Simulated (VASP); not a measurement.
**BaAlSiH (strained database structure), PBE single-point calculation: VASP's output and the unnamed code's**

POSCAR

```
Ba Al Si H
 1.0000000000000000
     4.1474710360999998    0.0000000000277215    0.0000000000000000
    -2.0737355180749999    3.7403054032861389    0.0000000000000000
     0.0000000000000000    0.0000000000000000    5.2532796962999999
 Ba  Al  Si  H
   1   1   1   1
Cartesian
  0.0000000000001822 -0.0272772112196798  0.0078129175570002
  2.0737355180416395  1.2509443474819835  2.4330498457789851
 -0.0000000000168162  2.5158973910086448  2.8529418479243214
  2.0737355180416621  1.2475093436987630  0.7101740069206600
```

VASP ran with the recommended PBE PAW datasets (18 valence electrons in the cell).

From OUTCAR

```
k-points           NKPTS =    242   k-points in BZ     NKDIM =    242   number of bands    NBANDS=     17

   NELECT =      18.0000    total number of electrons

   dimension x,y,z NGX =    32 NGY =   32 NGZ =   40
   dimension x,y,z NGXF=    64 NGYF=   64 NGZF=   80

  energy-cutoff  :      520.00
  volume of cell :       81.49
      direct lattice vectors                 reciprocal lattice vectors
     4.147471036  0.000000000  0.000000000     0.241110786  0.133678924  0.000000000
    -2.073735518  3.740305403  0.000000000    -0.000000000  0.267357847  0.000000000
     0.000000000  0.000000000  5.253279696     0.000000000  0.000000000  0.190357274

 k-points in reciprocal lattice and weights: KPOINTS created by Atomic Simulation Env
   0.00000000  0.00000000  0.00000000       0.001
   0.08333333  0.00000000  0.00000000       0.005
   0.16666667 -0.00000000  0.00000000       0.005
   0.25000000  0.00000000  0.00000000       0.005
   0.33333333 -0.00000000  0.00000000       0.005
   0.41666667 -0.00000000  0.00000000       0.005
   0.50000000  0.00000000  0.00000000       0.002
   0.00000000  0.08333333  0.00000000       0.002
   ...

 E-fermi :   4.3531

 k-point     1 :       0.0000    0.0000    0.0000
  band No.  band energies     occupation
      1     -23.2746      2.00000
      2      -8.6953      2.00000
      3      -8.2757      2.00000
      4      -8.2356      2.00000
      5      -4.9235      2.00000
      6      -0.1694      2.00000
      7       3.1286      2.00000
      8       3.4342      2.00000
      9       3.7397      2.00000
     10       5.5939      0.00000
     11       7.1647      0.00000
     12       7.3741      0.00000
     13       7.9842      0.00000
     14       8.3309      0.00000
     15       8.3609      0.00000
     16       8.6456      0.00000
     17       8.9106      0.00000

 k-point     2 :       0.0833    0.0000    0.0000
  band No.  band energies     occupation
      1     -23.2700      2.00000
      2      -8.6840      2.00000
      3      -8.3196      2.00000
      4      -8.2737      2.00000
      5      -4.8261      2.00000
      6      -0.1954      2.00000
      7       3.1326      2.00000
      8       3.2108      2.00000
      9       3.4955      2.00000
     10       5.9653      0.00000
     11       7.0355      0.00000
     12       7.2175      0.00000
     13       7.9813      0.00000
     14       8.2416      0.00000
     15       8.3827      0.00000
     16       8.5107      0.00000
     17       8.9051      0.00000

 k-point     3 :       0.1667   -0.0000    0.0000
  band No.  band energies     occupation
      1     -23.2574      2.00000
      2      -8.6554      2.00000
      3      -8.4919      2.00000
      4      -8.3097      2.00000
      5      -4.5549      2.00000
      6      -0.3086      2.00000
      7       2.4907      2.00000
      8       3.2050      2.00000
      9       3.3134      2.00000
     10       5.9074      0.00000
     11       7.0829      0.00000
     12       7.2799      0.00000
     13       7.7729      0.00000
     14       7.9469      0.00000
     15       8.1162      0.00000
     16       9.1009      0.00000
     17       9.3048      0.00000

 k-point     4 :       0.2500    0.0000    0.0000
  band No.  band energies     occupation
      1     -23.2401      2.00000
      2      -8.7315      2.00000
      3      -8.5938      2.00000
      4      -8.3523      2.00000
      5      -4.1519      2.00000
      6      -0.5701      2.00000
      7       1.7988      2.00000
      8       3.1064      2.00000
      9       3.2910      2.00000
     10       5.4999      0.00000
     11       6.7255      0.00000
     12       7.2438      0.00000
     13       7.3924      0.00000
     14       8.1876      0.00000
     15       8.8808      0.00000
     16       9.9220      0.00000
     17      10.2218      0.00000

 k-point     5 :       0.3333   -0.0000    0.0000
  band No.  band energies     occupation
      1     -23.2227      2.00000
      2      -8.9295      2.00000
      3      -8.5532      2.00000
      4      -8.3938      2.00000
      5      -3.6569      2.00000
      6      -0.9937      2.00000
      7       1.2481      2.00000
      8       2.9352      2.00000
      9       3.3199      2.00000
     10       5.1461      0.00000
     11       6.5220      0.00000
     12       7.0545      0.00000
     13       7.1834      0.00000
     14       8.8622      0.00000
     15       9.9169      0.00000
     16      10.8951      0.00000
     17      11.3905      0.00000

 ...

  Total        3.1581308      1.0515320      0.7415447      0.0000000      0.3627540     -0.0000000
  in kB       62.0897253     20.6734113     14.5789736      0.0000000      7.1318435     -0.0000000
  external PRESSURE =      32.4473701 kB  Pullay stress =       0.0000000 kB

 POSITION                                       TOTAL-FORCE (eV/Angst)
 -----------------------------------------------------------------------------------
      2.07374      3.71303      0.00781         0.000000     -0.001248     -0.019148
      2.07374      1.25094      2.43305         0.000000     -0.021709      0.105657
     -0.00000      2.51590      2.85294        -0.000000      0.017169      0.012694
      2.07374      1.24751      0.71017        -0.000000      0.005788     -0.099203
 -----------------------------------------------------------------------------------
    total drift:                                0.000000      0.000199     -0.000149

  FREE ENERGIE OF THE ION-ELECTRON SYSTEM (eV)
  ---------------------------------------------------
  free  energy   TOTEN  =       -16.1280010675 eV

  energy  without entropy=      -16.1280010671  energy(sigma->0) =      -16.12800107
```

The two codes use different PAW datasets and cutoffs. VASP's cell holds 18 valence electrons and the unnamed code's 18. The unnamed code's stress includes a Pulay correction; VASP's doesn't.

Question: What does the unnamed code give for the same cell and level of theory?

Answer: gap between bands v and c 0.61 eV; least direct gap 1.23 eV; pressure 2.8 GPa; largest force 0.12 eV/Å.

The unnamed code printed

```
SCF 1 converged in 6 iterations: F = -7140.480830 eV  dr2 = 5.20e-8
  greatest PAW one-centre occupation: 0.955 electrons in one spin orbital (limit 2), on the Ba atom at site 0 (counted from 0), in its partial waves of l = 0
NSCF: frozen V_eff on 8 k-points
SCF converged after 6 iterations
Free energy (F): -7140.480830 eV
Harris-Foulkes:  -7140.480830 eV  (|F-HF|=3.18e-8)
Internal energy: -7140.480830 eV  (E = F + TS)
E sigma→0 (E₀):  -7140.480830 eV
Fermi energy:    7.662402 eV
--- Per-component energies (eV) ---
  E_band       = -32.571716
  E_kinetic    = 246.753808
  E_local      = -309.132249  (includes V_loc(G=0)·N_el)
  E_nonlocal   = 95.172524
  E_hartree    = 100.877418
  E_xc         = -273.008475
  E_vxc        = -224.364917  (∫ρ·V_xc dr)
  E_paw        = -6206.721492  (= ΣΔE_a)
  E_vpaw       = -42.754385  (= ΣTr[D̂ρ^β])
  E_aug_tail   = -0.001243  (compensation charges beyond the density's cutoff)
  E_ewald      = -794.421122
  E_smearing   = -0.000000  (= −TS)
  E_closure    = -0.000000  (closes the sum)
  Σ components = -7140.480830   (vs F -7140.480830, Δ=0.00e0)
--- Forces (eV/Å), atoms counted from 1 ---
  atom   1  Ba     0.00000000    -0.00059681    -0.01365644
  atom   2  Al     0.00000000    -0.02233849     0.09701734
  atom   3  Si    -0.00000000     0.02148929     0.03820878
  atom   4  H     -0.00000000     0.00144770    -0.12152818
  max |Σ_I F_I| component: 4.15e-5 eV/Å
--- Stress (GPa, compression-positive) ---
        5.735724       0.000000      -0.000000
        0.000000       1.640154       0.695696
       -0.000000       0.695693       1.050278
  P = ⅓ Tr σ = 2.8087 GPa (28.087 kbar)
--- Band table (eV; the first three rows and the last of 242) ---
  k-point 0: bands = ["-19.8713", "-5.2993", "-4.8770", "-4.8367", "-1.5773", "3.1537", "6.4725", "6.7768", "7.0798", "8.8797", "10.4121", "10.6116", "11.3089", "11.6866"]
  k-point 1: bands = ["-19.8705", "-5.3735", "-4.8751", "-4.8348", "-1.3716", "2.9095", "6.6262", "6.8561", "7.1412", "8.9672", "9.9330", "10.1260", "10.8066", "11.2121"]
  k-point 2: bands = ["-19.8690", "-5.5086", "-4.8713", "-4.8311", "-0.9207", "2.3925", "6.9491", "7.0486", "7.2795", "9.0881", "9.5345", "9.6105", "10.1279", "10.5180"]
  k-point 241: bands = ["-19.7995", "-5.5587", "-5.2252", "-5.1519", "0.1629", "2.0068", "4.2386", "5.2151", "6.6732", "10.4168", "10.8228", "11.1426", "11.3888", "12.0009"]
```

The PBE single point behind this (4 atoms in its input) took 4.7 min of wall time on one MPI rank of Intel Xeon Platinum 8488C. The command was `mpirun -np 1 vasp_std`. The host was shared with other jobs.
